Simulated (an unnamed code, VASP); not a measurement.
# Cross-check of Al37N36 (start site: Al_i (6-fold void)) between VASP and the unnamed code, part 3 of 4

Aim: how closely do two programs agree when they are given the same cell, functional and k mesh? The structure shown is the start of the unnamed-code relaxation below; VASP solves that cell, so the two are compared at the walk's first step.

VASP 6.6.1 and the unnamed code.

So far. Step 3 (VASP: single point, PBEsol, start cell, pair 1): The run ends at a pressure of -3.22 GPa, with forces up to 4.2 eV/Å.

## (6) VASP: single point, PBEsol, start cell, pair 2

Level of this step: PBEsol; plane waves and PAW (Al, N) (VASP).

The same cell, functional and mesh now go to VASP, with its own data sets.

INCAR

```
SYSTEM = Al37N36
PREC = Accurate
ENCUT = 520
EDIFF = 1E-06
NELM = 120
ISMEAR = 0
SIGMA = 0.01
LREAL = Auto
ALGO = Normal
GGA = PS
NELECT = 290
NBANDS = 200
LORBIT = 11
LWAVE = .FALSE.
LCHARG = .FALSE.
ISIF = 2
ISYM = 0
LASPH = .TRUE.
GGA_COMPAT = .FALSE.
EFERMI = MIDGAP
NCORE = 2
```

POSCAR

```
Al37N36
1.0
    9.3449670082      0.0000000862      0.0000000000
   -4.6724835787      8.0929787835      0.0000000000
    0.0000000000      0.0000000000      9.9778324024
Al N
37 36
Direct
    0.2222221766      0.1111111254      0.2495607162
    0.1111111290      0.2222222544      0.4995608063
    0.2222221766      0.1111111254      0.7495607962
    0.1111111290      0.2222222544      0.9995607861
    0.2222221962      0.4444443853      0.2495607162
    0.1111110416      0.5555555143      0.4995608063
    0.2222221962      0.4444443853      0.7495607962
    0.1111110416      0.5555555143      0.9995607861
    0.2222221706      0.7777777688      0.2495607162
    0.1111111229      0.8888888978      0.4995608063
    0.2222221706      0.7777777688      0.7495607962
    0.1111111229      0.8888888978      0.9995607861
    0.5555555079      0.1111111219      0.2495607162
    0.4444444603      0.2222222509      0.4995608063
    0.5555555079      0.1111111219      0.7495607962
    0.4444444603      0.2222222509      0.9995607861
    0.5592761885      0.4503828626      0.2483709788
    0.4461373082      0.5569355959      0.5043541319
    0.5555555893      0.4444445053      0.7495607962
    0.4444443728      0.5555555108      0.9995607861
    0.5565491745      0.7832711690      0.2511615649
    0.4444444542      0.8888888942      0.4995608063
    0.5555555018      0.7777777652      0.7495607962
    0.4444444542      0.8888888942      0.9995607861
    0.8888888392      0.1111111184      0.2495607162
    0.7777777915      0.2222222473      0.4995608063
    0.8888888392      0.1111111184      0.7495607962
    0.7777777915      0.2222222473      0.9995607861
    0.8888889205      0.4444445018      0.2495607162
    0.7817839452      0.5597267772      0.4963313474
    0.8888889205      0.4444445018      0.7495607962
    0.7777777041      0.5555555072      0.9995607861
    0.8933477493      0.7819390230      0.2525201766
    0.7770229643      0.8855042284      0.4954615192
    0.8888888331      0.7777777617      0.7495607962
    0.7777777855      0.8888888907      0.9995607861
    0.6716906199      0.6720185592      0.3461978374
    0.2222221766      0.1111111254      0.4404392480
    0.1111111290      0.2222222544      0.1904392581
    0.2222221766      0.1111111254      0.9404392278
    0.1111111290      0.2222222544      0.6904392379
    0.2222221962      0.4444443853      0.4404392480
    0.1111110416      0.5555555143      0.1904392581
    0.2222221962      0.4444443853      0.9404392278
    0.1111110416      0.5555555143      0.6904392379
    0.2222221706      0.7777777688      0.4404392480
    0.1111111229      0.8888888978      0.1904392581
    0.2222221706      0.7777777688      0.9404392278
    0.1111111229      0.8888888978      0.6904392379
    0.5555555079      0.1111111219      0.4404392480
    0.4444444603      0.2222222509      0.1904392581
    0.5555555079      0.1111111219      0.9404392278
    0.4444444603      0.2222222509      0.6904392379
    0.5522474683      0.4433953243      0.4362451507
    0.4467709036      0.5615425523      0.1893713909
    0.5555555893      0.4444445053      0.9404392278
    0.4444443728      0.5555555108      0.6904392379
    0.5582472037      0.7745794373      0.4419331596
    0.4444444542      0.8888888942      0.1904392581
    0.5555555018      0.7777777652      0.9404392278
    0.4444444542      0.8888888942      0.6904392379
    0.8888888392      0.1111111184      0.4404392480
    0.7777777915      0.2222222473      0.1904392581
    0.8888888392      0.1111111184      0.9404392278
    0.7777777915      0.2222222473      0.6904392379
    0.8888889205      0.4444445018      0.4404392480
    0.7746142710      0.5571614672      0.1935398313
    0.8888889205      0.4444445018      0.9404392278
    0.7777777041      0.5555555072      0.6904392379
    0.8843146277      0.7754330132      0.4370712820
    0.7767233539      0.8936243535      0.1901457074
    0.8888888331      0.7777777617      0.9404392278
    0.7777777855      0.8888888907      0.6904392379
```

KPOINTS

```
Points of the shifted mesh
1
Reciprocal
 0.2500000000  0.2500000000  0.2500000000 1
```

Potentials, in the order of the species: Al and N (PBE family, release 64).

On the command line:

```sh
$ mpirun -np 8 vasp_std
```

Numbers of over 12 decimals in the logs are rounded to 6 here.

The log of the run:

```text
[banner, memory and clock lines left out]
running    8 mpi-ranks, on    1 nodes
[...]
[... a notice as in an earlier step ...]

 LDA part: xc-table for (Slater+PW92), standard interpolation
 POSCAR, INCAR and KPOINTS ok, starting setup
[...]
entering main loop
       N       E                     dE             d eps       ncg     rms          rms(c)
DAV:   1     0.118585121423E+04    0.11859E+04   -0.13460E+05   400   0.131E+03
DAV:   2    -0.513406848300E+03   -0.16993E+04   -0.16295E+04   504   0.268E+02
DAV:   3    -0.640356510115E+03   -0.12695E+03   -0.12592E+03   480   0.766E+01
DAV:   4    -0.642368023924E+03   -0.20115E+01   -0.20029E+01   480   0.103E+01
DAV:   5    -0.642407911070E+03   -0.39887E-01   -0.39842E-01   480   0.141E+00BRMIX: very serious problems
 the old and the new charge density differ
 old charge density:   291.00000 new  290.00000
    0.492E+01
DAV:   6    -0.565782529105E+03    0.76625E+02   -0.30110E+02   464   0.318E+01    0.182E+01
DAV:   7    -0.565142400742E+03    0.64013E+00   -0.10688E+01   472   0.654E+00    0.121E+01
DAV:   8    -0.564498740947E+03    0.64366E+00   -0.11896E+00   472   0.290E+00    0.177E+00
DAV:   9    -0.564438077625E+03    0.60663E-01   -0.22118E-01   480   0.105E+00    0.954E-01
[...]
DAV:  13    -0.564441550699E+03    0.22286E-04   -0.40174E-04   472   0.570E-02    0.272E-02
DAV:  14    -0.564441556233E+03   -0.55340E-05   -0.11087E-04   464   0.251E-02    0.229E-02
DAV:  15    -0.564441556113E+03    0.12068E-06   -0.83452E-06   480   0.687E-03
   1 F= -.56444156E+03 E0= -.56444156E+03  d E =0.000000E+00
```

OUTCAR, selected parts (step 6):

```text
  FREE ENERGIE OF THE ION-ELECTRON SYSTEM (eV)
  ---------------------------------------------------
  free  energy   TOTEN  =      -564.4415561126 eV

  energy  without entropy=     -564.4415561126  energy(sigma->0) =     -564.44155611
```

The run ends at a pressure of 2.91 GPa, with forces up to 7.2 eV/Å.

## (7) Differences

Forces on 7 of the 73 atoms, those with the largest forces and the largest differences (eV/Å; atoms numbered as in POSCAR):

| atom | unnamed code x, y, z | VASP x, y, z |
| --- | --- | --- |
| Al17 | -1.014, -5.805, -4.057 | -1.020, -5.845, -4.067 |
| Al18 | -2.691, -2.090, 1.599 | -2.689, -2.092, 1.593 |
| Al21 | -3.784, 1.714, -3.945 | -3.810, 1.724, -3.949 |
| Al30 | 2.436, -2.914, 3.233 | 2.431, -2.913, 3.234 |
| Al33 | 3.984, 2.587, -5.373 | 4.002, 2.599, -5.380 |
| Al34 | -0.193, 4.625, 3.960 | -0.187, 4.624, 3.964 |
| Al37 | -1.362, -1.168, 4.956 | -1.361, -1.169, 4.990 |

The forces differ by 6.0 meV/Å r.m.s., which is 0.5 % of the r.m.s. force of 1.104 eV/Å (both taken over all components). The cell carries a charge of +1 e against a uniform background, so its pressure also hangs on how the neutralising background is counted, and in a defect's cell a gap may be the spacing between its levels.

## (8) the unnamed code: relaxation, PBEsol

The two programs are compared at the cell with which this relaxation starts, whose forces are those of its first step.

The structure compared here is the start of the unnamed-code relaxation; VASP solves that cell, so the two are compared at the walk's first step.

input.yaml

```yaml
crystal:
  lattice:
    - [9.3449670082, 8.62e-08, 0.0]
    - [-4.6724835787, 8.0929787835, 0.0]
    - [0.0, 0.0, 9.9778324024]
  atoms:
    - { symbol: Al, position: [0.2225184339, 0.1119748625, 0.2488669339] }
    - { symbol: Al, position: [0.1114365049, 0.2222929379, 0.4979845509] }
    - { symbol: "N", position: [0.22222127, 0.1117536052, 0.4399526371] }
    - { symbol: "N", position: [0.1116437493, 0.2222107452, 0.1916921223] }
    - { symbol: Al, position: [0.2222520619, 0.1114942741, 0.7498407182] }
    - { symbol: Al, position: [0.1110156886, 0.2227626205, 1.0014241621] }
    - { symbol: "N", position: [0.2217844785, 0.1121085015, 0.9401198485] }
    - { symbol: "N", position: [0.1116625284, 0.22215961, 0.6876581] }
    - { symbol: Al, position: [0.2204715087, 0.4436770183, 0.2467473216] }
    - { symbol: Al, position: [0.1115035359, 0.5565989291, 0.4977400674] }
    - { symbol: "N", position: [0.219482723, 0.4435701492, 0.4392235617] }
    - { symbol: "N", position: [0.1116926548, 0.5559115667, 0.1916179588] }
    - { symbol: Al, position: [0.21474966, 0.4410473742, 0.7524698666] }
    - { symbol: Al, position: [0.1109366676, 0.5555114493, 1.0014117007] }
    - { symbol: "N", position: [0.2149276121, 0.4414238516, 0.9377146835] }
    - { symbol: "N", position: [0.1118559379, 0.5563812107, 0.6873651229] }
    - { symbol: Al, position: [0.2222923008, 0.7776737411, 0.2487249593] }
    - { symbol: Al, position: [0.1118507833, 0.8896706188, 0.4998502378] }
    - { symbol: "N", position: [0.2221687884, 0.7785170876, 0.4396820214] }
    - { symbol: "N", position: [0.1109921061, 0.8888746201, 0.1902207404] }
    - { symbol: Al, position: [0.2223226264, 0.7779686745, 0.7497591598] }
    - { symbol: Al, position: [0.1135939453, 0.8904852575, 0.9989715072] }
    - { symbol: "N", position: [0.2216558551, 0.7774350521, 0.9400719686] }
    - { symbol: "N", position: [0.1127525855, 0.8896538649, 0.6901549614] }
    - { symbol: Al, position: [0.5563592702, 0.1118598537, 0.2487447459] }
    - { symbol: Al, position: [0.444284105, 0.2219667243, 0.5002643664] }
    - { symbol: "N", position: [0.5552159633, 0.1114437533, 0.4397261909] }
    - { symbol: "N", position: [0.4456280597, 0.2236387618, 0.1900740513] }
    - { symbol: Al, position: [0.5559397987, 0.1115163306, 0.7498866107] }
    - { symbol: Al, position: [0.4434766735, 0.2202525583, 0.9987049176] }
    - { symbol: "N", position: [0.556482699, 0.1120901617, 0.9401590979] }
    - { symbol: "N", position: [0.4441165615, 0.2209574243, 0.6906486911] }
    - { symbol: Al, position: [0.5606670465, 0.4544875398, 0.2192907367] }
    - { symbol: Al, position: [0.4221085085, 0.544436414, 0.5211190113] }
    - { symbol: "N", position: [0.5594283081, 0.4531948991, 0.4581257431] }
    - { symbol: "N", position: [0.4281259471, 0.5474952883, 0.1720069098] }
    - { symbol: Al, position: [0.5537584783, 0.4405511196, 0.75217227] }
    - { symbol: Al, position: [0.4376961269, 0.5526519662, 0.9865458953] }
    - { symbol: "N", position: [0.5546236587, 0.442864958, 0.940954539] }
    - { symbol: "N", position: [0.4405486857, 0.5535932451, 0.7038451411] }
    - { symbol: Al, position: [0.5601004376, 0.7733536059, 0.2202339791] }
    - { symbol: Al, position: [0.44421718, 0.8893580209, 0.4998083573] }
    - { symbol: "N", position: [0.5593738567, 0.7736655412, 0.4566779411] }
    - { symbol: "N", position: [0.4453486063, 0.8887322309, 0.1902683219] }
    - { symbol: Al, position: [0.5536778556, 0.7804274875, 0.7520493865] }
    - { symbol: Al, position: [0.4433830474, 0.8905141713, 0.9988562244] }
    - { symbol: "N", position: [0.554382762, 0.7797310968, 0.9406701675] }
    - { symbol: "N", position: [0.4441233916, 0.8898538308, 0.6901086125] }
    - { symbol: Al, position: [0.8901605787, 0.1134611505, 0.2468049009] }
    - { symbol: Al, position: [0.777172594, 0.2224118952, 0.497788984] }
    - { symbol: "N", position: [0.890096661, 0.114320409, 0.4392058528] }
    - { symbol: "N", position: [0.7781132365, 0.2224466424, 0.1915660941] }
    - { symbol: Al, position: [0.8926418627, 0.1187817791, 0.7523193166] }
    - { symbol: Al, position: [0.7783809489, 0.2227410819, 1.0013533453] }
    - { symbol: "N", position: [0.8922816648, 0.1184682327, 0.9378046351] }
    - { symbol: "N", position: [0.7775090117, 0.2221377063, 0.6874110292] }
    - { symbol: Al, position: [0.8902083361, 0.4439826838, 0.2467161678] }
    - { symbol: Al, position: [0.7886914496, 0.5450977318, 0.5205002976] }
    - { symbol: "N", position: [0.889985751, 0.4439135921, 0.439061442] }
    - { symbol: "N", position: [0.7869746274, 0.5485923048, 0.1726664157] }
    - { symbol: Al, position: [0.8928423982, 0.4410719843, 0.7523152292] }
    - { symbol: Al, position: [0.7817500167, 0.5530593196, 0.987008792] }
    - { symbol: "N", position: [0.8922924311, 0.4413781839, 0.9377571203] }
    - { symbol: "N", position: [0.7805107725, 0.5539709498, 0.7033172092] }
    - { symbol: Al, position: [0.880614842, 0.7739087933, 0.2217555241] }
    - { symbol: Al, position: [0.7889902885, 0.911137905, 0.5201521365] }
    - { symbol: "N", position: [0.8803739741, 0.7742670943, 0.4558580782] }
    - { symbol: "N", position: [0.7863513591, 0.9051177257, 0.173020322] }
    - { symbol: Al, position: [0.8934741086, 0.7804907915, 0.7522242176] }
    - { symbol: Al, position: [0.7813071488, 0.8959340292, 0.9873564638] }
    - { symbol: "N", position: [0.8913107139, 0.7797592587, 0.9406743057] }
    - { symbol: "N", position: [0.7802847737, 0.8931945714, 0.703000886] }
    - { symbol: Al, position: [0.6655551938, 0.6660740883, 0.3848583149] }
total_charge: 2
basis:
  ecutwfc: 420
  xc_grid: 2
hamiltonian:
  xc: pbesol
  pseudopotentials: { kind: paw, paw: { folder: soft_1 }, xc_functional: pbe }
kpoints:
  mp_grid: { grid: [1, 1, 1], shift: [0.25, 0.25, 0.25] }
magnetization:
  spin_polarized: true
  initial_magnetization: 1
  spin_locking: { lock_magnetization: hard }
scf:
  occupations: { method: fixed }
  max_iter: 100
output:
  forces: true
  eigenvalues: unsolved
  write_density: true
  write_potential: true
  volumetric_format: npy
relax:
  f_tol: 0.02
  max_steps: 70
```

On the command line:

```sh
$ dft run input.yaml --threads 4 --pin off --max-ram 16015MiB --backend cpu --events-out ev --progress --plain --runs-dir out
```

The log of the run:

```text
[...]
Crystal: 73 atoms, lattice volume = 754.610 Å³
Basis set: ecut = 420 eV, 14781 PW (Γ), exchange–correlation on 128×128×144 points (8 copies of the dense FFT grid, shifted against one another)
Bands: 218, of which v1, the nominal top of the filled ones, is band 145 counted from 1 (144 counted from 0)
Symmetry: 1 space group operations
[...]
k-points: 1
[...]
Starting moments: Σ|m| = 1 μB on 73 of 73 sites
[...]
- { symbol: N, position: [0.218668, 0.443254, 0.940778] }
    - { symbol: N, position: [0.111426, 0.555445, 0.689013] }
[...]
- { symbol: Al, position: [0.788877, 0.910709, 0.517336] }
    - { symbol: N, position: [0.880026, 0.774091, 0.444618] }
    - { symbol: N, position: [0.781513, 0.896126, 0.183451] }
    - { symbol: Al, position: [0.892072, 0.779699, 0.754017] }
    - { symbol: Al, position: [0.779957, 0.893503, 0.993484] }
    - { symbol: N, position: [0.890556, 0.779273, 0.943582] }
    - { symbol: N, position: [0.779267, 0.891347, 0.700238] }
    - { symbol: Al, position: [0.666641, 0.667318, 0.376664] }
[...]
```

The job ended after 57 s (4 threads of Intel Xeon Platinum 8488C (Sapphire Rapids), shared host; peak memory 1.8 GiB).

(Continued in part 4 of 4.)

[Lines on the potential files, build, host, timing and source positions are cut from VASP's logs without a mark.]

[Logs are printed without paths, hosts, clocks, repeated set-up lines and the standing remarks that a program may print on its own settings, such as how far it seeks lower states.]

[Hosts, paths, dates, database ids (printed as entryN), source tags and the programs' standing remarks are cut or masked in the printed files.]

[VASP runs that did not converge can be left out without a line of their own.]
